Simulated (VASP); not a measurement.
# La2YC6 (C2/m) in VASP: single point with PBEsol

Aim: the single point of La2YC6 with PBEsol.

Program: VASP 6.6.1. These are calculated values, not measurements. Logs are shortened: lines on timing, memory, paths and dates and some standing lists are left out, and cuts for length are marked.

## Step 1: The cell of the first run

It takes space group C2/m (No. 12, monoclinic). Conventional cell: a = 7.561 Å, b = 3.842 Å, c = 10.145 Å, α = 90.00°, β = 98.43°, γ = 90.00°. Within 1.7 Å of C (site symmetry m) lie 1 C at 1.30 Å. C (site symmetry m) has 1 C at 1.31 Å within 1.7 Å. C (site symmetry m) has 1 C at 1.30 Å within 1.7 Å. Within 3.4 Å of La (site symmetry m) lie 10 C at 2.61 to 2.89 Å. Y (site symmetry 2/m) has 10 C at 2.48 to 2.78 Å within 3.3 Å.

## Step 2: Single point, PBEsol

File INCAR:

```
  ALGO = Normal
  EDIFF = 1E-6
  ENCUT = 600
  GGA = PS
  GGA_COMPAT = F
  ISIF = 2
  ISMEAR = 0
  LASPH = T
  LCHARG = F
  LMAXMIX = 6
  LREAL = F
  LWAVE = F
  NBANDS = 38
  NELM = 200
  PREC = Accurate
  SIGMA = 0.1
```

File KPOINTS:

```
k-points
0
Gamma
  6 6 2
```

File POSCAR:

```
La2YC6
1.0
    3.7807056100     -1.9210349000      0.0000000000
    3.7807056100      1.9210349000      0.0000000000
   -1.4867529100      0.0000000000     10.0353599100
C La Y
6 2 1
Direct
    0.2637440000      0.2637440000      0.8810560000
    0.9336070000      0.9336070000      0.5345830000
    0.5995760000      0.5995760000      0.1831430000
    0.7362560000      0.7362560000      0.1189440000
    0.4004240000      0.4004240000      0.8168570000
    0.0663930000      0.0663930000      0.4654170000
    0.6654370000      0.6654370000      0.6703810000
    0.3345630000      0.3345630000      0.3296190000
    0.0000000000      0.0000000000      0.0000000000
```

Potentials or basis: VASP PAW PBE potentials, release 64 (C, La, Y_sv).

Launch:

```
$ cat potpaw_PBE.64/C/POTCAR potpaw_PBE.64/La/POTCAR potpaw_PBE.64/Y_sv/POTCAR > POTCAR
$ mpirun -np 1 vasp_std > vasp.out
```

OUTCAR:

```text
EDIFF = 1E-6
   ENCUT = 600
   GGA = PS
   ISIF = 2
   ISMEAR = 0
   LASPH = T
   LREAL = F
   NELM = 200
   PREC = Accurate

 ion  position               nearest neighbor table
   1  0.264  0.264  0.881-   5 1.30   9 2.48   9 2.78   9 2.78
   2  0.934  0.934  0.535-   6 1.31   7 2.61   7 2.82   7 2.82   8 2.85   8 2.85
   3  0.600  0.600  0.183-   4 1.30   8 2.66   9 2.70   9 2.70
   4  0.736  0.736  0.119-   3 1.30   9 2.48   9 2.78   9 2.78
   5  0.400  0.400  0.817-   1 1.30   7 2.66   9 2.70   9 2.70
   6  0.066  0.066  0.465-   2 1.31   8 2.61   8 2.82   8 2.82   7 2.85   7 2.85
   7  0.665  0.665  0.670-   2 2.61   5 2.66   2 2.82   2 2.82   6 2.85   6 2.85   9 3.89
   8  0.335  0.335  0.330-   6 2.61   3 2.66   6 2.82   6 2.82   2 2.85   2 2.85   9 3.89
   9  0.000  0.000  0.000-   1 2.48   4 2.48   3 2.70   3 2.70   5 2.70   5 2.70   1 2.78   4 2.78
                             1 2.78   4 2.78   7 3.89   8 3.89

  LATTYP: Found a base centered monoclinic cell.
 ALAT       =     7.5614112200
 B/A-ratio  =     0.5081154414
 C/A-ratio  =     1.3416668029
 COS(beta)  =    -0.1465518367

  Lattice vectors:

 A1 = (   3.7807056100,  -1.9210349000,   0.0000000000)
 A2 = (   3.7807056100,   1.9210349000,   0.0000000000)
 A3 = (  -1.4867529100,   0.0000000000,  10.0353599100)

Analysis of symmetry for initial positions (statically):
=====================================================================
 Subroutine PRICEL returns:
 Original cell was already a primitive cell.

 Routine SETGRP: Setting up the symmetry group for a
 base centered monoclinic supercell.

 Subroutine GETGRP returns: Found  4 space group operations
 (whereof  4 operations were pure point group operations)
 out of a pool of  4 trial point group operations.

The static configuration has the point symmetry C_2h.

Analysis of symmetry for dynamics (positions and initial velocities):
=====================================================================
 Subroutine PRICEL returns:
 Original cell was already a primitive cell.

 Routine SETGRP: Setting up the symmetry group for a
 base centered monoclinic supercell.

 Subroutine GETGRP returns: Found  4 space group operations
 (whereof  4 operations were pure point group operations)
 out of a pool of  4 trial point group operations.

The dynamic configuration has the point symmetry C_2h.

 Subroutine INISYM returns: Found  4 space group operations
 (whereof  4 operations are pure point group operations),
 and found     1 'primitive' translations

----------------------------------------------------------------------------------------

                                     Primitive cell

  volume of cell :     145.7710

  direct lattice vectors                    reciprocal lattice vectors
     3.780705610 -1.921034900  0.000000000     0.132250445 -0.260276375  0.019593092
     3.780705610  1.921034900  0.000000000     0.132250445  0.260276375  0.019593092
    -1.486752910  0.000000000 10.035359910     0.000000000  0.000000000  0.099647647

  length of vectors
     4.240767619  4.240767619 10.144894417     0.292605299  0.292605299  0.099647647

  position of ions in fractional coordinates (direct lattice)
     0.263744000  0.263744000  0.881056000
     0.933607000  0.933607000  0.534583000
     0.599576000  0.599576000  0.183143000
     0.736256000  0.736256000  0.118944000
     0.400424000  0.400424000  0.816857000
     0.066393000  0.066393000  0.465417000
     0.665437000  0.665437000  0.670381000
     0.334563000  0.334563000  0.329619000
     0.000000000  0.000000000  0.000000000

  ion indices of the primitive-cell ions
   primitive index   ion index
                 1           1
                 2           2
                 3           3
                 4           4
                 5           5
                 6           6
                 7           7
                 8           8
                 9           9

----------------------------------------------------------------------------------------

 KPOINTS: k-points

Automatic generation of k-mesh.
 Grid dimensions read from file:
 generate k-points for:    6    6    2

 Generating k-lattice:

  Cartesian coordinates                     Fractional coordinates (reciprocal lattice)
     0.022041741 -0.043379396  0.003265515     0.166666667 -0.000000000  0.000000000
     0.022041741  0.043379396  0.003265515    -0.000000000  0.166666667  0.000000000
     0.000000000  0.000000000  0.049823823     0.000000000  0.000000000  0.500000000

  Length of vectors
     0.048767550  0.048767550  0.049823823

  Shift w.r.t. Gamma in fractional coordinates (k-lattice)
     0.000000000  0.000000000  0.000000000

 Subroutine IBZKPT returns following result:
 ===========================================

 Found     26 irreducible k-points:

 Following reciprocal coordinates:
            Coordinates               Weight
  0.000000  0.000000  0.000000      1.000000
  0.166667  0.000000 -0.000000      4.000000
  0.333333  0.000000 -0.000000      4.000000
  0.500000  0.000000 -0.000000      2.000000
  0.166667  0.166667 -0.000000      2.000000
  0.333333  0.166667 -0.000000      4.000000
[... 16 lines left out ...]
  0.333333  0.333333  0.500000      2.000000
  0.500000  0.333333  0.500000      4.000000
 [... further k-points ...]
   k-points           NKPTS =     26   k-points in BZ     NKDIM =     26   number of bands    NBANDS=     38
   number of dos      NEDOS =    301   number of ions     NIONS =      9
   total plane-waves  NPLWV = 108864
   dimension x,y,z NGX =    36 NGY =   36 NGZ =   84
   dimension x,y,z NGXF=    72 NGYF=   72 NGZF=  168
   ions per type =               6   2   1
   NGX,Y,Z   is equivalent  to a cutoff of  14.11, 14.11, 13.77 a.u.
   NGXF,Y,Z  is equivalent  to a cutoff of  28.23, 28.23, 27.53 a.u.
 SYSTEM =  unknown system
   PREC   = accura    normal or accurate (medium, high low for compatibility)
   ISTART =      0    job   : 0-new  1-cont  2-samecut
   ICHARG =      2    charge: 1-file 2-atom 10-const
   ISPIN  =      1    spin polarized calculation?
   LNONCOLLINEAR =      F non collinear calculations
   LSORBIT =      F    spin-orbit coupling
   LASPH  =      T    aspherical Exc in radial PAW
   ENCUT  =  600.0 eV  44.10 Ry    6.64 a.u.   8.47  8.47 20.26*2*pi/ulx,y,z
   NELM   =    200;   NELMIN=  2; NELMDL= -5     # of ELM steps
   EDIFF  = 0.1E-05   stopping-criterion for ELM
   LREAL  =      F    real-space projection
   EDIFFG = 0.1E-04   stopping-criterion for IOM
   NSW    =      0    number of steps for IOM
   IBRION =     -1    ionic relax: 0-MD 1-quasi-New 2-CG
   NFREE  =      0    steps in history (QN), initial steepest desc. (CG)
   ISIF   =      2    stress and relaxation
   ISYM   =      2    0-nonsym 1-usesym 2-fastsym
   POTIM  = 0.5000    time-step for ionic-motion
   TEBEG  =    0.0;   TEEND  =   0.0 temperature during run
   PSTRESS=    0.0 pullay stress
   NELECT =      57.0000    total number of electrons
   NUPDOWN=      -1.0000    fix difference up-down
   EMIN   =  10.00;   EMAX   =-10.00  energy-range for DOS
   EFERMI =   0.00;   METHOD = LEGACY
   ISMEAR =     0;   SIGMA  =   0.10  broadening in eV -4-tet -1-fermi 0-gaus
   EFERMI_NEDOS =   21; number of points for ismear=-14 and -15
   IALGO  =     38    algorithm
   IMIX   =      4    mixing-type and parameters
     AMIX     =   0.40;   BMIX     =  1.00
     AMIX_MAG =   1.60;   BMIX_MAG =  1.00
  volume/ion in A,a.u.               =      16.20       109.30
  Fermi-wavevector in a.u.,A,eV,Ry     =   1.197134  2.262255 19.498914  1.433130
  Thomas-Fermi vector in A             =   2.333057
   LORBIT       =      0    0 simple, 1 ext, 2 COOP (PROOUT), +10 PAW based schemes
   GGA     = PS    functional components
   LHFCALC =     F    Hartree Fock is set to
   AEXX    =    0.0000 exact exchange contribution
   IVDW    =     0    specifies the selected vdW correction
   LEPSILON=     F    determine dielectric tensor
   LRPA    =     F    only Hartree local field effects (RPA)
 non-spin polarized calculation
 Gauss-broadening in eV      SIGMA  =   0.10
  energy-cutoff  :      600.00
  volume of cell :      145.77
 maximum number of plane-waves:      4888
 NGX is ok and might be reduce to    36
   NGX = 17   NGY = 17   NGZ = 41

 number of electron      56.9999999 magnetization

 Free energy of the ion-electron system (eV)
  ---------------------------------------------------
  ext. energy  EPLUGINS =         0.00000000
  ---------------------------------------------------
  free energy    TOTEN  =       -76.64087584 eV

  energy without entropy =      -76.61808926  energy(sigma->0) =      -76.62948255

 E-fermi :   6.4205     XC(G=0): -10.4833

 val. band max:        6.3979687980   @ k =  -0.3333   0.1667   0.0000
 cond. band min:       6.4265150197   @ k =   0.5000   0.1667  -0.0000
 fundamental gap:      0.0285462217
 Fermi energy:         6.4205005360

 k-point     1 :       0.0000    0.0000    0.0000
  band No.  band energies     occupation
      1     -36.2468      2.00000
      2     -26.0443      2.00000
      3     -26.0061      2.00000
      4     -16.4154      2.00000
      5     -16.2561      2.00000
      6     -16.1159      2.00000
[... 30 lines left out ...]
     37       8.5496      0.00000
     38       8.9076      0.00000

 k-point     2 :       0.1667    0.0000   -0.0000
  band No.  band energies     occupation
      1     -36.2435      2.00000
      2     -26.0235      2.00000
      3     -25.9891      2.00000
      4     -16.4017      2.00000
      5     -16.3176      2.00000
      6     -16.1243      2.00000
[... 30 lines left out ...]
     37       8.7600      0.00000
     38       8.9071      0.00000
[... 859 lines left out ...]
     37       8.8767      0.00000
     38       8.9481      0.00000

 k-point    24 :       0.5000    0.3333    0.5000
  band No.  band energies     occupation
      1     -36.2391      2.00000
      2     -25.9843      2.00000
      3     -25.9721      2.00000
      4     -16.4241      2.00000
      5     -16.3328      2.00000
      6     -16.1929      2.00000
[... 30 lines left out ...]
     37       8.8843      0.00000
     38       8.9152      0.00000

 [... further k-points ...]

------------------------ aborting loop because EDIFF is reached ----------------------------------------

  FORCE on cell =-STRESS in cart. coord.  units (eV):
  Direction    XX          YY          ZZ          XY          YZ          ZX
  --------------------------------------------------------------------------------------
  -------------------------------------------------------------------------------------
  Total       -4.8029426     -3.9723199     -4.3353736      0.0000000      0.0000000      0.3782212
  in kB      -52.7894228    -43.6599999    -47.6503445      0.0000000      0.0000000      4.1570516
  external PRESSURE =     -48.0332557 kB  Pullay stress =       0.0000000 kB

 VOLUME and BASIS-vectors are now :
 -----------------------------------------------------------------------------
  energy-cutoff  :      600.00
  volume of cell :      145.77
      direct lattice vectors                 reciprocal lattice vectors
     3.780705610 -1.921034900  0.000000000     0.132250445 -0.260276375  0.019593092
     3.780705610  1.921034900  0.000000000     0.132250445  0.260276375  0.019593092
    -1.486752910  0.000000000 10.035359910     0.000000000  0.000000000  0.099647647

 POSITION                                       TOTAL-FORCE (eV/Angst)
 -----------------------------------------------------------------------------------
      0.68436      0.00000      8.84171         0.033094      0.000000      0.005898
      6.26459      0.00000      5.36473         0.152681      0.000000     -0.037424
      4.26135      0.00000      1.83791         0.053045      0.000000     -0.088024
      5.39029      0.00000      1.19365        -0.033094      0.000000     -0.005898
      1.81331      0.00000      8.19745        -0.053045      0.000000      0.088024
     -0.18994      0.00000      4.67063        -0.152681      0.000000      0.037424
      4.03495      0.00000      6.72751        -0.017049      0.000000      0.085463
      2.03971      0.00000      3.30785         0.017049      0.000000     -0.085463
      0.00000      0.00000      0.00000        -0.000000      0.000000      0.000000
 -----------------------------------------------------------------------------------
    total drift:                                0.000000     -0.000000      0.000000

  FREE ENERGIE OF THE ION-ELECTRON SYSTEM (eV)
  ---------------------------------------------------
  free  energy   TOTEN  =       -76.6408758363 eV

  energy  without entropy=      -76.6180892557  energy(sigma->0) =      -76.62948255
```

Run time: 3.8 min. Hardware: 1 thread of Intel Xeon 8481C, shared host; peak memory 0.46 GiB.

Results:

| Quantity | Value |
| --- | --- |
| Free energy | -76.6409 eV |
| Pressure | -4.8 GPa |
| Largest force | 0.157 eV/Å |
| Band gap on the k mesh | zero (an odd number of electrons rules out a gap without spin polarisation) |

Forces on the atoms (eV/Å):
```
C    0.033  0.000  0.006
C    0.153  0.000 -0.037
C    0.053  0.000 -0.088
C   -0.033  0.000 -0.006
C   -0.053  0.000  0.088
C   -0.153  0.000  0.037
La  -0.017  0.000  0.085
La   0.017  0.000 -0.085
Y    0.000  0.000  0.000
```

Stress tensor (GPa, compression positive):
```
-5.28  0.00  0.42
 0.00 -4.37  0.00
 0.42  0.00 -4.77
```

Caveat: the cell stands under tension; the PAW data sets were made with another functional, which shifts forces and pressure a little; spin-orbit coupling is left out, which moves the levels of the heavy elements; an odd number of electrons without spin polarisation forces a metal; a magnetic or distorted state may lie lower.

The gap in the log of VASP goes by the Fermi energy; the results here count the filled bands.